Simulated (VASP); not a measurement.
Input of a VASP 6.6.1 run:

INCAR

```
PREC     = Accurate       # precision mode
ENCUT    = 520            # plane-wave cutoff, eV
EDIFF    = 1E-6           # SCF threshold, eV
ISMEAR   = 0              # smearing method
SIGMA    = 0.1            # smearing width, eV
LREAL    = F              # projectors in reciprocal space
LASPH    = T              # aspherical terms in the spheres
NELM     = 100            # most SCF steps
ALGO     = Fast           # electronic algorithm
ISIF     = 2              # what is computed and relaxed
LWAVE    = F              # write WAVECAR
LCHARG   = F              # write CHGCAR
LDIPOL   = T            
IDIPOL   = 3            
DIPOL    = 0.5 0.5 0.369
GGA      = PE             # functional
NBANDS   = 42             # bands
```

Contents of KPOINTS:

```
Automatic mesh
0
Gamma
  9 9 1
```

The input POSCAR:

```
Ti4O2F
1.0
    2.9788563680      0.0000000000      0.0000000000
   -1.4894281840      2.5797652889      0.0000000000
    0.0000000000      0.0000000000     22.8294033481
Ti O F
4 2 1
Direct
    0.3333333333      0.6666666666      0.1752126387
    0.6666666667      0.3333333334      0.2872878940
    0.3333333333      0.6666666666      0.3868265952
    0.6666666667      0.3333333334      0.4962636638
    0.0000000000      0.0000000000      0.2312502663
    0.0000000000      0.0000000000      0.4408221894
    1.0000000000      0.5000000000      0.5669445411
```

Potentials or basis: VASP PAW PBE potentials, release 64 (Ti_sv, O, F).

Run with:

```bash
$ cat potpaw_PBE.64/Ti_sv/POTCAR potpaw_PBE.64/O/POTCAR potpaw_PBE.64/F/POTCAR > POTCAR
$ mpirun -np 1 vasp_std > vasp.out
```

Question: What does it give for the band gap on the k mesh?

Answer: None (metal or under the smearing width).

Question: What does it give for the largest force?

Answer: 0.455 eV/Å.

Forces on the atoms (eV/Å):
```
Ti   0.019  0.011  0.082
Ti  -0.022 -0.012 -0.196
Ti   0.028  0.016 -0.454
Ti  -0.086 -0.050  0.199
O   -0.010 -0.006  0.184
O   -0.219 -0.126  0.046
F    0.289  0.167  0.139
```

Caveat: an odd number of electrons without spin polarisation forces a metal; a magnetic or distorted state may lie lower; semilocal functionals often make such compounds metallic where correlation or magnetic order opens a gap, which also shifts bond lengths.

The PBE single point behind this (7 atoms in its input) took 14 min on one MPI rank of Intel Xeon Platinum 8259CL (Skylake/Cascade Lake). The host was shared, so the time is rough.
